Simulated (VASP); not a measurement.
# Cs: intraband terms of a metal's spectrum

Cs, Pbcm (no. 57), 4 atoms in the cell. PBE, independent-particle dielectric function; PAW potentials Cs_sv (PBE set).

## Input

INCAR.step1:
```
PREC = Accurate
ENCUT = 260
ISMEAR = 1
SIGMA = 0.1
EDIFF = 1E-7
LASPH = True
KPAR = 4
LWAVE = False
LCHARG = True
LMAXMIX = 4
```

INCAR.step2:
```
PREC = Accurate
ENCUT = 260
ISMEAR = 0
SIGMA = 0.3
EDIFF = 1E-6
LASPH = True
KPAR = 4
LWAVE = True
LCHARG = False
LMAXMIX = 4
ICHARG = 11
NBANDS = 44
NEDOS = 3000
OMEGAMAX = 30
CSHIFT = 0.1
```

INCAR.step3, as INCAR.step2 but for:
```
- LWAVE = True
+ LWAVE = False
+ LOPTICS = True
+ ALGO = None
+ NELM = 1
+ ISTART = 1
```

INCAR.step4, as INCAR.step3 but for:
```
+ WPLASMAI = 0.03
```

INCAR.step5 to INCAR.step6 change the same tag again: WPLASMAI = 0.1, 0.3.

INCAR.step7, as INCAR.step6 but for:
```
- WPLASMAI = 0.3
+ RTIME = 40
```

INCAR.step8, as INCAR.step7 but for:
```
- RTIME = 40
+ RTIME = 1
```

INCAR.step9, as INCAR.step8 but for:
```
- RTIME = 1
+ LNABLA = True
```

INCAR.step10, as INCAR.step9 but for:
```
- ISMEAR = 0
- LNABLA = True
+ ISMEAR = -5
```

KPOINTS.step1:
```
k-points
0
Gamma
  5 3 3
```

KPOINTS.step2:
```
k-points
0
Gamma
  10 6 6
```

POSCAR:
```
Cs
1.0
    5.5192572500      0.0000000000      0.0000000000
    0.0000000000     10.0516815000      0.0000000000
    0.0000000000      0.0000000000      8.9880748700
Cs
4
Direct
    0.2606989700      0.8947436000      0.7500000000
    0.7393010300      0.1052564000      0.2500000000
    0.2606989700      0.6052564000      0.2500000000
    0.7393010300      0.3947436000      0.7500000000
```

Commands (each step's output is kept before the next begins):
```
cat potpaw_PBE.64/Cs_sv/POTCAR > POTCAR
cp INCAR.step1 INCAR
cp KPOINTS.step1 KPOINTS
mpirun -np 4 vasp_std > vasp.out
cp INCAR.step2 INCAR
cp KPOINTS.step2 KPOINTS
mpirun -np 4 vasp_std > vasp.out
cp INCAR.step3 INCAR
mpirun -np 4 vasp_std > vasp.out
cp INCAR.step4 INCAR
mpirun -np 4 vasp_std > vasp.out
cp INCAR.step5 INCAR
mpirun -np 4 vasp_std > vasp.out
cp INCAR.step6 INCAR
mpirun -np 4 vasp_std > vasp.out
cp INCAR.step7 INCAR
mpirun -np 4 vasp_std > vasp.out
cp INCAR.step8 INCAR
mpirun -np 4 vasp_std > vasp.out
cp INCAR.step9 INCAR
mpirun -np 4 vasp_std > vasp.out
cp INCAR.step10 INCAR
mpirun -np 4 vasp_std > vasp.out
```

## Result

- Bands: 44

One ground state, settings moved in the last step alone:

| Settings | Plasma frequency (eV) | Im ε at 0.5 eV | Im ε at 1 eV | Im ε at 2 eV | Im ε at 4 eV | Time (s) |
|---|---|---|---|---|---|---|
| interband part alone | 2.45 | 10.5 | 3.4 | 0.9 | 0.4 | 66 |
| Drude term, WPLASMAI 0.03 | 2.45 | 11.9 | 3.6 | 0.9 | 0.4 | 68 |
| Drude term, WPLASMAI 0.1 | 2.45 | 15.1 | 4.0 | 1.0 | 0.4 | 64 |
| Drude term, WPLASMAI 0.3 | 2.45 | 21.1 | 5.0 | 1.1 | 0.4 | 68 |
| relaxation time RTIME 40 fs | 2.45 | 11.3 | 3.5 | 0.9 | 0.4 | 69 |
| relaxation time RTIME 1 fs | 2.45 | 22.0 | 6.1 | 1.3 | 0.4 | 63 |
| transversal form (LNABLA) | 2.45 | 10.5 | 3.4 | 0.9 | 0.4 | 59 |
| tetrahedron method | – | – | – | – | – | no result |

Limits: Spin-orbit coupling is left out, which can matter with atoms this heavy.

VASP 6.6.1 took 814 s on 4 cores (AMD EPYC 7571), a shared host.
